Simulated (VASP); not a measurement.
# K2LiAlH6 (Fm-3m) in VASP: a series of runs, part 2 of 2

VASP 6.6.1. Earlier steps stand in the parts before.

### Step 4. Single point, PBEsol (10.78 Å³/atom)

This run uses another cell than the first one, of 10.78 Å³/atom.

Input file INCAR:

```
ALGO     = Normal         # electronic algorithm
EDIFF    = 1E-6           # SCF threshold, eV
ENCUT    = 520            # plane-wave cutoff, eV
GGA      = PS             # functional
ISIF     = 2              # what is computed and relaxed
ISMEAR   = 0              # smearing method
LASPH    = True           # aspherical terms in the spheres
LCHARG   = False          # write CHGCAR
LREAL    = False          # projectors in reciprocal space
LWAVE    = False          # write WAVECAR
NBANDS   = 26             # bands
NELM     = 100            # most SCF steps
PREC     = Accurate       # precision mode
SIGMA    = 0.02           # smearing width, eV
```

Input file KPOINTS:

```
k-points
0
Gamma
  6 6 6
```

Input file POSCAR:

```
K2LiAlH6
1.0
    0.0000000000      3.7774230554      3.7774230554
    3.7774230554      0.0000000000      3.7774230554
    3.7774230554      3.7774230554      0.0000000000
K Li Al H
2 1 1 6
Direct
    0.7500000000      0.7500000000      0.7500000000
    0.2500000000      0.2500000000      0.2500000000
    0.5000000000      0.5000000000      0.5000000000
    0.0000000000      0.0000000000      0.0000000000
    0.7659425017      0.2340574983      0.2340574983
    0.7659425017      0.2340574983      0.7659425017
    0.2340574983      0.7659425017      0.7659425017
    0.2340574983      0.7659425017      0.2340574983
    0.2340574983      0.2340574983      0.7659425017
    0.7659425017      0.7659425017      0.2340574983
```

Potentials or basis: VASP PAW PBE potentials, release 64 (K_sv, Li_sv, Al, H).

Started as:

```console
> cat potpaw_PBE.64/K_sv/POTCAR potpaw_PBE.64/Li_sv/POTCAR potpaw_PBE.64/Al/POTCAR potpaw_PBE.64/H/POTCAR > POTCAR
> mpirun -np 1 vasp_std > vasp.out
```

OUTCAR:

```text
EDIFF = 1E-6
   ENCUT = 520
   GGA = PS
   ISIF = 2
   ISMEAR = 0
   LASPH = True
   LREAL = False
   NELM = 100
   PREC = Accurate

 ion  position               nearest neighbor table
   1  0.750  0.750  0.750-   4 3.27   4 3.27   4 3.27   4 3.27   2 3.78   2 3.78   2 3.78   2 3.78
                             2 3.78   2 3.78
   2  0.250  0.250  0.250-   4 3.27   4 3.27   4 3.27   4 3.27   1 3.78   1 3.78   1 3.78   1 3.78
                             1 3.78   1 3.78
   3  0.500  0.500  0.500-
   4  0.000  0.000  0.000-   5 1.77   6 1.77   7 1.77   8 1.77   9 1.77  10 1.77   1 3.27   1 3.27
                             1 3.27   2 3.27   1 3.27   2 3.27   2 3.27   2 3.27
   5  0.766  0.234  0.234-   4 1.77
   6  0.766  0.234  0.766-   4 1.77
   7  0.234  0.766  0.766-   4 1.77
   8  0.234  0.766  0.234-   4 1.77
   9  0.234  0.234  0.766-   4 1.77
  10  0.766  0.766  0.234-   4 1.77

  LATTYP: Found a face centered cubic cell.
 ALAT       =     7.5548461108

  Lattice vectors:

 A1 = (   0.0000000000,   3.7774230554,   3.7774230554)
 A2 = (   3.7774230554,   0.0000000000,   3.7774230554)
 A3 = (   3.7774230554,   3.7774230554,   0.0000000000)

Analysis of symmetry for initial positions (statically):
=====================================================================
 Subroutine PRICEL returns:
 Original cell was already a primitive cell.

 Routine SETGRP: Setting up the symmetry group for a
 face centered cubic supercell.

 Subroutine GETGRP returns: Found 48 space group operations
 (whereof 48 operations were pure point group operations)
 out of a pool of 48 trial point group operations.

The static configuration has the point symmetry O_h .

Analysis of symmetry for dynamics (positions and initial velocities):
=====================================================================
 Subroutine PRICEL returns:
 Original cell was already a primitive cell.

 Routine SETGRP: Setting up the symmetry group for a
 face centered cubic supercell.

 Subroutine GETGRP returns: Found 48 space group operations
 (whereof 48 operations were pure point group operations)
 out of a pool of 48 trial point group operations.

The dynamic configuration has the point symmetry O_h .

 Subroutine INISYM returns: Found 48 space group operations
 (whereof 48 operations are pure point group operations),
 and found     1 'primitive' translations

----------------------------------------------------------------------------------------

                                     Primitive cell

  volume of cell :     107.7995

  direct lattice vectors                    reciprocal lattice vectors
     0.000000000  3.777423055  3.777423055    -0.132365370  0.132365370  0.132365370
     3.777423055  0.000000000  3.777423055     0.132365370 -0.132365370  0.132365370
     3.777423055  3.777423055  0.000000000     0.132365370  0.132365370 -0.132365370

  length of vectors
     5.342082916  5.342082916  5.342082916     0.229263546  0.229263546  0.229263546

  position of ions in fractional coordinates (direct lattice)
     0.750000000  0.750000000  0.750000000
[... 55 lines left out ...]
  0.166667  0.166667  0.000000      6.000000
  0.333333  0.166667  0.000000     24.000000
[... 8 lines left out ...]
 -0.333333  0.333333  0.166667     24.000000
 -0.333333  0.500000  0.166667     12.000000
   k-points           NKPTS =     16   k-points in BZ     NKDIM =     16   number of bands    NBANDS=     26
   number of dos      NEDOS =    301   number of ions     NIONS =     10
   total plane-waves  NPLWV =  64000
   dimension x,y,z NGX =    40 NGY =   40 NGZ =   40
   dimension x,y,z NGXF=    80 NGYF=   80 NGZF=   80
   ions per type =               2   1   1   6
   NGX,Y,Z   is equivalent  to a cutoff of  12.45, 12.45, 12.45 a.u.
   NGXF,Y,Z  is equivalent  to a cutoff of  24.90, 24.90, 24.90 a.u.
 SYSTEM =  unknown system
   PREC   = accura    normal or accurate (medium, high low for compatibility)
   ISTART =      0    job   : 0-new  1-cont  2-samecut
   ICHARG =      2    charge: 1-file 2-atom 10-const
   ISPIN  =      1    spin polarized calculation?
   LNONCOLLINEAR =      F non collinear calculations
   LSORBIT =      F    spin-orbit coupling
   LASPH  =      T    aspherical Exc in radial PAW
   ENCUT  =  520.0 eV  38.22 Ry    6.18 a.u.   9.93  9.93  9.93*2*pi/ulx,y,z
   NELM   =    100;   NELMIN=  2; NELMDL= -5     # of ELM steps
   EDIFF  = 0.1E-05   stopping-criterion for ELM
   LREAL  =      F    real-space projection
   EDIFFG = 0.1E-04   stopping-criterion for IOM
   NSW    =      0    number of steps for IOM
   IBRION =     -1    ionic relax: 0-MD 1-quasi-New 2-CG
   NFREE  =      0    steps in history (QN), initial steepest desc. (CG)
   ISIF   =      2    stress and relaxation
   ISYM   =      2    0-nonsym 1-usesym 2-fastsym
   POTIM  = 0.5000    time-step for ionic-motion
   TEBEG  =    0.0;   TEEND  =   0.0 temperature during run
   PSTRESS=    0.0 pullay stress
   NELECT =      30.0000    total number of electrons
   NUPDOWN=      -1.0000    fix difference up-down
   EMIN   =  10.00;   EMAX   =-10.00  energy-range for DOS
   EFERMI =   0.00;   METHOD = LEGACY
   ISMEAR =     0;   SIGMA  =   0.02  broadening in eV -4-tet -1-fermi 0-gaus
   EFERMI_NEDOS =   21; number of points for ismear=-14 and -15
   IALGO  =     38    algorithm
   IMIX   =      4    mixing-type and parameters
     AMIX     =   0.40;   BMIX     =  1.00
     AMIX_MAG =   1.60;   BMIX_MAG =  1.00
  volume/ion in A,a.u.               =      10.78        72.75
  Fermi-wavevector in a.u.,A,eV,Ry     =   1.068832  2.019800 15.543333  1.142403
  Thomas-Fermi vector in A             =   2.204493
   LORBIT       =      0    0 simple, 1 ext, 2 COOP (PROOUT), +10 PAW based schemes
   GGA     = PS    functional components
   LHFCALC =     F    Hartree Fock is set to
   AEXX    =    0.0000 exact exchange contribution
   IVDW    =     0    specifies the selected vdW correction
   LEPSILON=     F    determine dielectric tensor
   LRPA    =     F    only Hartree local field effects (RPA)
 non-spin polarized calculation
 Gauss-broadening in eV      SIGMA  =   0.02
  energy-cutoff  :      520.00
  volume of cell :      107.80
 maximum number of plane-waves:      2914
   NGX = 19   NGY = 19   NGZ = 19

 number of electron      30.0000003 magnetization

 Free energy of the ion-electron system (eV)
  ---------------------------------------------------
  ext. energy  EPLUGINS =         0.00000000
  ---------------------------------------------------
  free energy    TOTEN  =       -30.91098634 eV

  energy without entropy =      -30.91098634  energy(sigma->0) =      -30.91098634

 E-fermi :   1.0516     XC(G=0):  -9.0576

 val. band max:        0.8287426677   @ k =   0.5000   0.5000   0.0000
 cond. band min:       3.3351352683   @ k =   0.0000   0.0000   0.0000
 fundamental gap:      2.5063926006
 Fermi energy:         1.0516404321

 k-point     1 :       0.0000    0.0000    0.0000
  band No.  band energies     occupation
      1     -43.5503      2.00000
      2     -27.9805      2.00000
      3     -27.9018      2.00000
      4     -11.7193      2.00000
      5     -11.7193      2.00000
      6     -11.7193      2.00000
[... 453 lines left out ...]
     25       9.4730      0.00000
     26       9.4991      0.00000

------------------------ aborting loop because EDIFF is reached ----------------------------------------

  FORCE on cell =-STRESS in cart. coord.  units (eV):
  Direction    XX          YY          ZZ          XY          YZ          ZX
  --------------------------------------------------------------------------------------
  -------------------------------------------------------------------------------------
  Total        1.5203397      1.5203397      1.5203397      0.0000000     -0.0000000      0.0000000
  in kB       22.5961441     22.5961441     22.5961441      0.0000000     -0.0000000      0.0000000
  external PRESSURE =      22.5961441 kB  Pullay stress =       0.0000000 kB

 VOLUME and BASIS-vectors are now :
 -----------------------------------------------------------------------------
  energy-cutoff  :      520.00
  volume of cell :      107.80
      direct lattice vectors                 reciprocal lattice vectors
     0.000000000  3.777423055  3.777423055    -0.132365370  0.132365370  0.132365370
     3.777423055  0.000000000  3.777423055     0.132365370 -0.132365370  0.132365370
     3.777423055  3.777423055  0.000000000     0.132365370  0.132365370 -0.132365370

 POSITION                                       TOTAL-FORCE (eV/Angst)
 -----------------------------------------------------------------------------------
      5.66613      5.66613      5.66613         0.000000      0.000000      0.000000
      1.88871      1.88871      1.88871         0.000000     -0.000000      0.000000
      3.77742      3.77742      3.77742         0.000000     -0.000000      0.000000
      0.00000      0.00000      0.00000         0.000000     -0.000000      0.000000
      1.76827      3.77742      3.77742        -0.009923     -0.000000      0.000000
      3.77742      5.78658      3.77742         0.000000      0.009923      0.000000
      5.78658      3.77742      3.77742         0.009923     -0.000000      0.000000
      3.77742      1.76827      3.77742         0.000000     -0.009923      0.000000
      3.77742      3.77742      1.76827         0.000000     -0.000000     -0.009923
      3.77742      3.77742      5.78658         0.000000     -0.000000      0.009923
 -----------------------------------------------------------------------------------
    total drift:                               -0.000000     -0.000000      0.000000

  FREE ENERGIE OF THE ION-ELECTRON SYSTEM (eV)
  ---------------------------------------------------
  free  energy   TOTEN  =       -30.9109863397 eV

  energy  without entropy=      -30.9109863397  energy(sigma->0) =      -30.91098634
```

Run time: 31 s. Hardware: 1 thread of AMD EPYC 9R45 (Zen 5), shared host; peak memory 0.22 GiB.

What came out:

```
Free energy            : -30.9110 eV
Largest force          : 0.010 eV/Å
Band gap on the k mesh : 2.51 eV (least direct gap 3.14 eV)
```

Forces on the atoms (eV/Å):
```
K    0.000  0.000  0.000
K    0.000  0.000  0.000
Li   0.000  0.000  0.000
Al   0.000  0.000  0.000
H   -0.010  0.000  0.000
H    0.000  0.010  0.000
H    0.010  0.000  0.000
H    0.000 -0.010  0.000
H    0.000  0.000 -0.010
H    0.000  0.000  0.010
```

Caveat: the cutoff is under 1.25 times the usual one of these potentials, so pressure, stress and relaxed cells hold a basis-set (Pulay) error; the PAW data sets were made with another functional, which shifts forces and pressure a little. A k mesh can miss the band edges.

### Step 5. Overview

```csv
cell,gap on the mesh (eV),largest force (eV/Å)
"a = 5.226 Å, angles 60.0°, 10 atoms, atomic positions A",2.70,0.01
"a = 5.285 Å, angles 60.0°, 10 atoms, atomic positions B",2.60,0.01
"a = 5.342 Å, angles 60.0°, 10 atoms, atomic positions C",2.51,0.01
```

Alike in all rows: task single point; level PBEsol; potentials or basis VASP PAW PBE potentials, release 64 (K_sv, Li_sv, Al, H); no spin polarisation; k mesh 6 × 6 × 6; cutoff (eV) 520; smearing gaussian 0.02 eV.

Caveats: the cutoff is under 1.25 times the usual one of these potentials, so pressure, stress and relaxed cells hold a basis-set (Pulay) error; the PAW data sets were made with another functional, which shifts forces and pressure a little.

Absolute energies hang on the potentials; compare differences alone.
